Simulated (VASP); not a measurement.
# YHg (Pm-3m) in VASP: a series of runs

The runs below take YHg through single point, with PBE.

Program: VASP 6.6.1. These are calculated values, not measurements. Logs are shortened: lines on timing, memory, paths and dates and some standing lists are left out, and cuts for length are marked.

### Step 1. The structure

Symmetry: Pm-3m, No. 221, cubic system. The conventional cell has a = 3.680 Å, b = 3.680 Å, c = 3.680 Å, α = 90.00°, β = 90.00°, γ = 90.00°. Y (site symmetry m-3m) is surrounded by 8 Hg at 3.19 Å. Hg (site symmetry m-3m) has 8 Y at 3.19 Å as nearest neighbours.

### Step 2. Single point, PBE

The input, INCAR:

```
PREC = Accurate ; ENCUT = 520
EDIFF = 1E-6 ; ISMEAR = 1
SIGMA = 0.25 ; LREAL = False
LASPH = True ; NELM = 60
ALGO = Fast ; ISIF = 2
LWAVE = False ; LCHARG = False
GGA = PE ; NBANDS = 18
```

The input, KPOINTS:

```
Automatic mesh
0
Gamma
  6 6 6
```

The input, POSCAR:

```
YHg
1.0
    3.6800000000      0.0000000000      0.0000000000
    0.0000000000      3.6800000000      0.0000000000
    0.0000000000      0.0000000000      3.6800000000
Y Hg
1 1
Direct
    0.5000000000      0.5000000000      0.5000000000
    0.0000000000      0.0000000000      0.0000000000
```

Potentials or basis: VASP PAW PBE potentials, release 64 (Y_sv, Hg).

Command:

```console
> cat potpaw_PBE.64/Y_sv/POTCAR potpaw_PBE.64/Hg/POTCAR > POTCAR
> mpirun -np 1 vasp_std > vasp.out
```

OUTCAR:

```text
PREC = Accurate
   ENCUT = 520
   EDIFF = 1E-6
   ISMEAR = 1
   LREAL = False
   LASPH = True
   NELM = 60
   ISIF = 2
   GGA = PE

 ion  position               nearest neighbor table
   1  0.500  0.500  0.500-   2 3.19   2 3.19   2 3.19   2 3.19   2 3.19   2 3.19   2 3.19   2 3.19

   2  0.000  0.000  0.000-   1 3.19   1 3.19   1 3.19   1 3.19   1 3.19   1 3.19   1 3.19   1 3.19

  LATTYP: Found a simple cubic cell.
 ALAT       =     3.6800000000

  Lattice vectors:

 A1 = (   3.6800000000,   0.0000000000,   0.0000000000)
 A2 = (   0.0000000000,   3.6800000000,   0.0000000000)
 A3 = (   0.0000000000,   0.0000000000,   3.6800000000)

Analysis of symmetry for initial positions (statically):
=====================================================================
 Subroutine PRICEL returns:
 Original cell was already a primitive cell.

 Routine SETGRP: Setting up the symmetry group for a
 simple cubic supercell.

 Subroutine GETGRP returns: Found 48 space group operations
 (whereof 48 operations were pure point group operations)
 out of a pool of 48 trial point group operations.

The static configuration has the point symmetry O_h .

Analysis of symmetry for dynamics (positions and initial velocities):
=====================================================================
 Subroutine PRICEL returns:
 Original cell was already a primitive cell.

 Routine SETGRP: Setting up the symmetry group for a
 simple cubic supercell.

 Subroutine GETGRP returns: Found 48 space group operations
 (whereof 48 operations were pure point group operations)
 out of a pool of 48 trial point group operations.

The dynamic configuration has the point symmetry O_h .

 Subroutine INISYM returns: Found 48 space group operations
 (whereof 48 operations are pure point group operations),
 and found     1 'primitive' translations

----------------------------------------------------------------------------------------

                                     Primitive cell

  volume of cell :      49.8360

  direct lattice vectors                    reciprocal lattice vectors
     3.680000000  0.000000000  0.000000000     0.271739130  0.000000000  0.000000000
     0.000000000  3.680000000  0.000000000     0.000000000  0.271739130  0.000000000
     0.000000000  0.000000000  3.680000000     0.000000000  0.000000000  0.271739130

  length of vectors
     3.680000000  3.680000000  3.680000000     0.271739130  0.271739130  0.271739130

  position of ions in fractional coordinates (direct lattice)
[... 74 lines left out ...]
   EDIFF  = 0.1E-05   stopping-criterion for ELM
   LREAL  =      F    real-space projection
   EDIFFG = 0.1E-04   stopping-criterion for IOM
   NSW    =      0    number of steps for IOM
   IBRION =     -1    ionic relax: 0-MD 1-quasi-New 2-CG
   NFREE  =      0    steps in history (QN), initial steepest desc. (CG)
   ISIF   =      2    stress and relaxation
   ISYM   =      2    0-nonsym 1-usesym 2-fastsym
   POTIM  = 0.5000    time-step for ionic-motion
   TEBEG  =    0.0;   TEEND  =   0.0 temperature during run
   PSTRESS=    0.0 pullay stress
   NELECT =      23.0000    total number of electrons
   NUPDOWN=      -1.0000    fix difference up-down
   EMIN   =  10.00;   EMAX   =-10.00  energy-range for DOS
   EFERMI =   0.00;   METHOD = LEGACY
   ISMEAR =     1;   SIGMA  =   0.25  broadening in eV -4-tet -1-fermi 0-gaus
   EFERMI_NEDOS =   21; number of points for ismear=-14 and -15
   IALGO  =     68    algorithm
   IMIX   =      4    mixing-type and parameters
     AMIX     =   0.40;   BMIX     =  1.00
     AMIX_MAG =   1.60;   BMIX_MAG =  1.00
  volume/ion in A,a.u.               =      24.92       168.16
  Fermi-wavevector in a.u.,A,eV,Ry     =   1.265133  2.390755 21.776972  1.600562
  Thomas-Fermi vector in A             =   2.398402
   LORBIT       =      0    0 simple, 1 ext, 2 COOP (PROOUT), +10 PAW based schemes
   GGA     = PE    functional components
   LHFCALC =     F    Hartree Fock is set to
   AEXX    =    0.0000 exact exchange contribution
   IVDW    =     0    specifies the selected vdW correction
   LEPSILON=     F    determine dielectric tensor
   LRPA    =     F    only Hartree local field effects (RPA)
 non-spin polarized calculation
 RMM-DIIS sequential band-by-band and
 Methfessel and Paxton  Order N= 1 SIGMA  =   0.25
  energy-cutoff  :      520.00
  volume of cell :       49.84
 maximum number of plane-waves:      1376
 NGX is ok and might be reduce to    28
   NGX = 13   NGY = 13   NGZ = 13

 number of electron      23.0000002 magnetization

 Free energy of the ion-electron system (eV)
  ---------------------------------------------------
  ext. energy  EPLUGINS =         0.00000000
  ---------------------------------------------------
  free energy    TOTEN  =        -7.65505801 eV

  energy without entropy =       -7.64202468  energy(sigma->0) =       -7.65071357

 E-fermi :   4.1207     XC(G=0): -10.6193

 val. band max:        4.0854857154   @ k =   0.5000   0.0000   0.0000
 cond. band min:       4.1460159448   @ k =   0.3333   0.0000   0.0000
 fundamental gap:      0.0605302293
 Fermi energy:         4.1206717354

 k-point     1 :       0.0000    0.0000    0.0000
  band No.  band energies     occupation
      1     -39.1249      2.00000
      2     -19.0047      2.00000
      3     -19.0047      2.00000
      4     -19.0047      2.00000
      5      -3.9420      2.00000
      6      -3.7463      2.00000
[... 397 lines left out ...]
      5      -3.4880      2.00000
      6      -3.4880      2.00000
[... 10 lines left out ...]
     17       9.4798      0.00000
     18       9.4798      0.00000

------------------------ aborting loop because EDIFF is reached ----------------------------------------

  FORCE on cell =-STRESS in cart. coord.  units (eV):
  Direction    XX          YY          ZZ          XY          YZ          ZX
  --------------------------------------------------------------------------------------
  -------------------------------------------------------------------------------------
  Total        0.8081084      0.8081084      0.8081084     -0.0000000      0.0000000     -0.0000000
  in kB       25.9798550     25.9798550     25.9798550     -0.0000000      0.0000000     -0.0000000
  external PRESSURE =      25.9798550 kB  Pullay stress =       0.0000000 kB

 VOLUME and BASIS-vectors are now :
 -----------------------------------------------------------------------------
  energy-cutoff  :      520.00
  volume of cell :       49.84
      direct lattice vectors                 reciprocal lattice vectors
     3.680000000  0.000000000  0.000000000     0.271739130  0.000000000  0.000000000
     0.000000000  3.680000000  0.000000000     0.000000000  0.271739130  0.000000000
     0.000000000  0.000000000  3.680000000     0.000000000  0.000000000  0.271739130

 POSITION                                       TOTAL-FORCE (eV/Angst)
 -----------------------------------------------------------------------------------
      1.84000      1.84000      1.84000         0.000000      0.000000      0.000000
      0.00000      0.00000      0.00000         0.000000      0.000000      0.000000
 -----------------------------------------------------------------------------------
    total drift:                               -0.000000      0.000000      0.000000

  FREE ENERGIE OF THE ION-ELECTRON SYSTEM (eV)
  ---------------------------------------------------
  free  energy   TOTEN  =        -7.6550580093 eV

  energy  without entropy=       -7.6420246792  energy(sigma->0) =       -7.65071357
```

It took 19 s on 1 thread of Intel Xeon Platinum 8488C (Sapphire Rapids), shared host; peak memory 0.17 GiB.

What came out:

- Free energy: -7.6551 eV
- Pressure: 2.6 GPa
- Band gap on the k mesh: none (metal or under the smearing width)

### Step 3. Single point, PBE

The input, INCAR:

```
SYSTEM = YHg
PREC = Accurate
ENCUT = 520
EDIFF = 1E-7
ISMEAR = 1
SIGMA = 0.05
LREAL = .False.
LASPH = .True.
NELM = 100
ALGO = Normal
ISIF = 2
LWAVE = .False.
LCHARG = .False.
GGA = PE
NBANDS = 18
```

The input, KPOINTS:

```
regular mesh
0
Gamma
  6 6 6
  0 0 0
```

POSCAR is that of step 2.

Potentials or basis: VASP PAW PBE potentials, release 64 (Y_sv, Hg).

Command:

```console
> cat potpaw_PBE.64/Y_sv/POTCAR potpaw_PBE.64/Hg/POTCAR > POTCAR
> mpirun -np 1 vasp_std > vasp.out
```

OUTCAR:

```text
SYSTEM = YHg
   PREC = Accurate
   ENCUT = 520
   EDIFF = 1E-7
   ISMEAR = 1
   LREAL = .False.
   LASPH = .True.
   NELM = 100
   ISIF = 2
   GGA = PE

 ion  position               nearest neighbor table
   1  0.500  0.500  0.500-   2 3.19   2 3.19   2 3.19   2 3.19   2 3.19   2 3.19   2 3.19   2 3.19

   2  0.000  0.000  0.000-   1 3.19   1 3.19   1 3.19   1 3.19   1 3.19   1 3.19   1 3.19   1 3.19

  LATTYP: Found a simple cubic cell.
 ALAT       =     3.6800000000

  Lattice vectors:

 A1 = (   3.6800000000,   0.0000000000,   0.0000000000)
 A2 = (   0.0000000000,   3.6800000000,   0.0000000000)
 A3 = (   0.0000000000,   0.0000000000,   3.6800000000)

Analysis of symmetry for initial positions (statically):
=====================================================================
 Subroutine PRICEL returns:
 Original cell was already a primitive cell.

 Routine SETGRP: Setting up the symmetry group for a
 simple cubic supercell.

 Subroutine GETGRP returns: Found 48 space group operations
 (whereof 48 operations were pure point group operations)
 out of a pool of 48 trial point group operations.

The static configuration has the point symmetry O_h .

Analysis of symmetry for dynamics (positions and initial velocities):
=====================================================================
 Subroutine PRICEL returns:
 Original cell was already a primitive cell.

 Routine SETGRP: Setting up the symmetry group for a
 simple cubic supercell.

 Subroutine GETGRP returns: Found 48 space group operations
 (whereof 48 operations were pure point group operations)
 out of a pool of 48 trial point group operations.

The dynamic configuration has the point symmetry O_h .

 Subroutine INISYM returns: Found 48 space group operations
 (whereof 48 operations are pure point group operations),
 and found     1 'primitive' translations

----------------------------------------------------------------------------------------

[... 106 lines left out ...]
     AMIX     =   0.40;   BMIX     =  1.00
     AMIX_MAG =   1.60;   BMIX_MAG =  1.00
  volume/ion in A,a.u.               =      24.92       168.16
  Fermi-wavevector in a.u.,A,eV,Ry     =   1.265133  2.390755 21.776972  1.600562
  Thomas-Fermi vector in A             =   2.398402
   LORBIT       =      0    0 simple, 1 ext, 2 COOP (PROOUT), +10 PAW based schemes
   GGA     = PE    functional components
   LHFCALC =     F    Hartree Fock is set to
   AEXX    =    0.0000 exact exchange contribution
   IVDW    =     0    specifies the selected vdW correction
   LEPSILON=     F    determine dielectric tensor
   LRPA    =     F    only Hartree local field effects (RPA)
 non-spin polarized calculation
 Methfessel and Paxton  Order N= 1 SIGMA  =   0.05
  energy-cutoff  :      520.00
  volume of cell :       49.84
 maximum number of plane-waves:      1376
 NGX is ok and might be reduce to    28
   NGX = 13   NGY = 13   NGZ = 13

 number of electron      23.0000002 magnetization

 Free energy of the ion-electron system (eV)
  ---------------------------------------------------
  ext. energy  EPLUGINS =         0.00000000
  ---------------------------------------------------
  free energy    TOTEN  =        -7.65318831 eV

  energy without entropy =       -7.65327773  energy(sigma->0) =       -7.65321812

 E-fermi :   4.1461     XC(G=0): -10.6197

 val. band max:        4.1408708689   @ k =   0.3333   0.0000   0.0000
 cond. band min:       4.1695202050   @ k =   0.1667   0.1667   0.0000
 fundamental gap:      0.0286493361
 Fermi energy:         4.1461123197

 k-point     1 :       0.0000    0.0000    0.0000
  band No.  band energies     occupation
      1     -39.1389      2.00000
      2     -19.0177      2.00000
      3     -19.0177      2.00000
      4     -19.0177      2.00000
      5      -3.9406      2.00000
      6      -3.7444      2.00000
[... 397 lines left out ...]
      5      -3.4863      2.00000
      6      -3.4863      2.00000
[... 10 lines left out ...]
     17       9.4777      0.00000
     18       9.4777      0.00000

------------------------ aborting loop because EDIFF is reached ----------------------------------------

  FORCE on cell =-STRESS in cart. coord.  units (eV):
  Direction    XX          YY          ZZ          XY          YZ          ZX
  --------------------------------------------------------------------------------------
  -------------------------------------------------------------------------------------
  Total        0.7926920      0.7926920      0.7926920     -0.0000000      0.0000000     -0.0000000
  in kB       25.4842343     25.4842343     25.4842343     -0.0000000      0.0000000     -0.0000000
  external PRESSURE =      25.4842343 kB  Pullay stress =       0.0000000 kB

 VOLUME and BASIS-vectors are now :
 -----------------------------------------------------------------------------
  energy-cutoff  :      520.00
  volume of cell :       49.84
      direct lattice vectors                 reciprocal lattice vectors
     3.680000000  0.000000000  0.000000000     0.271739130  0.000000000  0.000000000
     0.000000000  3.680000000  0.000000000     0.000000000  0.271739130  0.000000000
     0.000000000  0.000000000  3.680000000     0.000000000  0.000000000  0.271739130

 POSITION                                       TOTAL-FORCE (eV/Angst)
 -----------------------------------------------------------------------------------
      1.84000      1.84000      1.84000         0.000000      0.000000      0.000000
      0.00000      0.00000      0.00000         0.000000      0.000000      0.000000
 -----------------------------------------------------------------------------------
    total drift:                                0.000000      0.000000      0.000000

  FREE ENERGIE OF THE ION-ELECTRON SYSTEM (eV)
  ---------------------------------------------------
  free  energy   TOTEN  =        -7.6531883129 eV

  energy  without entropy=       -7.6532777253  energy(sigma->0) =       -7.65321812
```

OSZICAR:

```text
N       E                     dE             d eps       ncg     rms          rms(c)
DAV:   1     0.134636703366E+03    0.13464E+03   -0.11781E+04   728   0.122E+03
DAV:   2    -0.192771432693E+01   -0.13656E+03   -0.13244E+03   770   0.301E+02
DAV:   3    -0.792905622923E+01   -0.60013E+01   -0.59624E+01  1122   0.524E+01
DAV:   4    -0.809187928411E+01   -0.16282E+00   -0.16261E+00   896   0.596E+00
DAV:   5    -0.809356365339E+01   -0.16844E-02   -0.16837E-02   942   0.548E-01    0.291E+01
DAV:   6    -0.772596942885E+01    0.36759E+00   -0.63910E-01   798   0.714E+00    0.179E+01
DAV:   7    -0.765828478726E+01    0.67685E-01   -0.49517E-01   822   0.454E+00    0.287E+00
DAV:   8    -0.765488287860E+01    0.34019E-02   -0.32929E-02   792   0.126E+00    0.527E-01
DAV:   9    -0.765317273684E+01    0.17101E-02   -0.93937E-03   838   0.659E-01    0.134E-01
DAV:  10    -0.765317901773E+01   -0.62809E-05   -0.37692E-04   890   0.108E-01    0.528E-02
DAV:  11    -0.765318773512E+01   -0.87174E-05   -0.19120E-05   812   0.351E-02    0.626E-03
DAV:  12    -0.765318836459E+01   -0.62948E-06   -0.64040E-07   864   0.599E-03    0.375E-03
DAV:  13    -0.765318831288E+01    0.51719E-07   -0.10405E-07   528   0.295E-03
   1 F= -.76531883E+01 E0= -.76532181E+01  d E =0.894124E-04
```

stdout:

```text
POSCAR found type information on POSCAR Y Hg
 POSCAR found :  2 types and       2 ions
 scaLAPACK will be used
 LDA part: xc-table for (Slater+PW92), standard interpolation
 POSCAR, INCAR and KPOINTS ok, starting setup
 FFT: planning ... GRIDC
 FFT: planning ... GRID_SOFT
 FFT: planning ... GRID
 WAVECAR not read
 entering main loop
```

It took 14 s on 1 thread of Intel Xeon Platinum 8488C (Sapphire Rapids), shared host; peak memory 0.18 GiB.

What came out:

- Free energy: -7.6532 eV
- Pressure: 2.5 GPa
- Band gap on the k mesh: none (metal or under the smearing width)

Levels at points of the mesh, in eV from the Fermi level:
```tsv
k point	band 8	band 9	band 10	band 11	band 12	band 13	band 14	band 15	band 16	band 17
(0.00, 0.00, 0.00)	-7.31	-7.31	-7.31	0.17	0.17	3.72	3.72	3.72	4.39	4.39
(0.50, 0.00, 0.00)	-7.42	-7.25	-5.09	-3.72	-0.07	0.97	0.97	3.49	4.70	8.59
(0.50, 0.50, 0.00)	-7.57	-6.91	-4.63	-0.63	-0.63	0.43	2.78	2.78	4.66	5.36
(0.50, 0.50, 0.50)	-6.89	-6.89	-2.08	-2.08	-2.08	-1.99	4.79	4.79	5.33	5.33
```

(Part 1 of 2 ends here.)
